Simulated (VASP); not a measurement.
**LuN in VASP 6.6.1, single-point calculation**

INCAR

```
GGA = RE
LWAVE = .FALSE.
LCHARG = .FALSE.
NELM = 86
ENCUT = 520
LREAL = .FALSE.
IBRION = -1
NBANDS = 14
ISIF = 2
SIGMA = 0.02
NSW = 0
PREC = Accurate
LASPH = .TRUE.
ISMEAR = -1
EDIFF = 1E-7
```

KPOINTS

```
KPOINTS created by Atomic Simulation Environment
0
Gamma
10 10 10
0 0 0
```

POSCAR

```
Lu N
 1.0000000000000000
     0.0000000000000000    2.3689074902635379    2.3689074902635379
     2.3689074902635379    0.0000000000000000    2.3689074902635379
     2.3689074902635379    2.3689074902635379   -0.0000000000000000
 Lu  N
   1   1
Cartesian
 -0.0000000000000000  0.0000000000000000  0.0000000000000000
  2.3689074902635379  2.3689074902635379  2.3689074902635379
```

The recommended PBE PAW datasets give the neutral cell 14 valence electrons.

Command

```
mpirun -np 1 vasp_std
```

OSZICAR

```
N       E                     dE             d eps       ncg     rms          rms(c)
DAV:   1     0.470531976876E+02    0.47053E+02   -0.64616E+03  1902   0.117E+03
DAV:   2    -0.151809702899E+02   -0.62234E+02   -0.57511E+02  2210   0.445E+02
DAV:   3    -0.180085502430E+02   -0.28276E+01   -0.28105E+01  1896   0.808E+01
DAV:   4    -0.180240420616E+02   -0.15492E-01   -0.15485E-01  1940   0.346E+00
DAV:   5    -0.180241516703E+02   -0.10961E-03   -0.10961E-03  1724   0.220E-01    0.279E+01
DAV:   6    -0.158502523628E+02    0.21739E+01   -0.91839E+00  2076   0.312E+01    0.237E+01
DAV:   7    -0.158063601853E+02    0.43892E-01   -0.51929E-01  1996   0.767E+00    0.154E+01
DAV:   8    -0.158170609728E+02   -0.10701E-01   -0.48919E-02  2016   0.375E+00    0.309E+00
DAV:   9    -0.158156883062E+02    0.13727E-02   -0.36608E-03  2012   0.589E-01    0.475E-01
DAV:  10    -0.158159010109E+02   -0.21270E-03   -0.43625E-04  2016   0.240E-01    0.114E-01
DAV:  11    -0.158158966111E+02    0.43998E-05   -0.26295E-05  1998   0.561E-02    0.287E-02
DAV:  12    -0.158158980535E+02   -0.14424E-05   -0.55318E-06  2016   0.239E-02    0.246E-03
DAV:  13    -0.158158981051E+02   -0.51514E-07   -0.11154E-07  1134   0.378E-03
   1 F= -.15815898E+02 E0= -.15815897E+02  d E =-.262461E-05
```

From OUTCAR

```
k-points           NKPTS =     47   k-points in BZ     NKDIM =     47   number of bands    NBANDS=     14

   NELECT =      14.0000    total number of electrons

   dimension x,y,z NGX =    28 NGY =   28 NGZ =   28
   dimension x,y,z NGXF=    56 NGYF=   56 NGZF=   56

  energy-cutoff  :      520.00
  volume of cell :       26.59
      direct lattice vectors                 reciprocal lattice vectors
     0.000000000  2.368907490  2.368907490    -0.211067761  0.211067761  0.211067761
     2.368907490  0.000000000  2.368907490     0.211067761 -0.211067761  0.211067761
     2.368907490  2.368907490  0.000000000     0.211067761  0.211067761 -0.211067761

 k-points in reciprocal lattice and weights: KPOINTS created by Atomic Simulation Env
   0.00000000  0.00000000  0.00000000       0.001
   0.10000000  0.00000000  0.00000000       0.008
   0.20000000  0.00000000  0.00000000       0.008
   0.30000000  0.00000000  0.00000000       0.008
   0.40000000  0.00000000  0.00000000       0.008
   0.50000000  0.00000000  0.00000000       0.004
   0.10000000  0.10000000  0.00000000       0.006
   0.20000000  0.10000000  0.00000000       0.024
   ...

 E-fermi :   4.1407

 k-point     1 :       0.0000    0.0000    0.0000
  band No.  band energies     occupation
      1     -20.5525      2.00000
      2     -20.5525      2.00000
      3     -20.5525      2.00000
      4      -9.7879      2.00000
      5       4.0100      1.99710
      6       4.0100      1.99710
      7       4.0100      1.99710
      8       7.6251      0.00000
      9       7.6251      0.00000
     10       7.6251      0.00000
     11       7.8808      0.00000
     12       9.9144      0.00000
     13       9.9144      0.00000
     14      15.9481      0.00000

 k-point     2 :       0.1000    0.0000    0.0000
  band No.  band energies     occupation
      1     -20.6473      2.00000
      2     -20.5599      2.00000
      3     -20.5599      2.00000
      4      -9.5954      2.00000
      5       3.2367      2.00000
      6       3.6437      2.00000
      7       3.6437      2.00000
      8       7.6568      0.00000
      9       7.9066      0.00000
     10       7.9066      0.00000
     11       8.6170      0.00000
     12      10.4722      0.00000
     13      10.4722      0.00000
     14      16.6939      0.00000

 k-point     3 :       0.2000    0.0000    0.0000
  band No.  band energies     occupation
      1     -20.8844      2.00000
      2     -20.5790      2.00000
      3     -20.5790      2.00000
      4      -9.0854      2.00000
      5       1.7986      2.00000
      6       2.8965      2.00000
      7       2.8965      2.00000
      8       7.8354      0.00000
      9       8.6573      0.00000
     10       8.6574      0.00000
     11      10.0439      0.00000
     12      11.8231      0.00000
     13      11.8231      0.00000
     14      18.4842      0.00000

 k-point     4 :       0.3000    0.0000    0.0000
  band No.  band energies     occupation
      1     -21.1588      2.00000
      2     -20.6025      2.00000
      3     -20.6025      2.00000
      4      -8.4279      2.00000
      5       0.4264      2.00000
      6       2.1944      2.00000
      7       2.1944      2.00000
      8       8.4083      0.00000
      9       9.7387      0.00000
     10       9.7387      0.00000
     11      11.3155      0.00000
     12      13.4573      0.00000
     13      13.4573      0.00000
     14      19.3385      0.00000

 ...

  Total        0.7793966      0.7793966      0.7793966      0.0000000      0.0000000     -0.0000000
  in kB       46.9672110     46.9672110     46.9672110      0.0000000      0.0000000     -0.0000000
  external PRESSURE =      46.9672110 kB  Pullay stress =       0.0000000 kB

 POSITION                                       TOTAL-FORCE (eV/Angst)
 -----------------------------------------------------------------------------------
      0.00000      0.00000      0.00000        -0.000000     -0.000000     -0.000000
      2.36891      2.36891      2.36891         0.000000      0.000000      0.000000
 -----------------------------------------------------------------------------------
    total drift:                                0.000000      0.000000      0.000000

  FREE ENERGIE OF THE ION-ELECTRON SYSTEM (eV)
  ---------------------------------------------------
  free  energy   TOTEN  =       -15.8158981051 eV

  energy  without entropy=      -15.8158954804  energy(sigma->0) =      -15.81589679
```

It converged. Results: gap between bands v and c on the k mesh 0.26 eV; least direct gap on the k mesh 0.82 eV; pressure 4.7 GPa. Band v is the last that the valence electrons fill when counted band by band, and c is the next.

On sound settings PBE gives a gap of 0.22 eV on its mesh and a pressure of 1.7 GPa for the intended cell.

The run took about 16 s on one core of a shared host (Intel Xeon Platinum 8488C) and held 0.17 GiB at most.
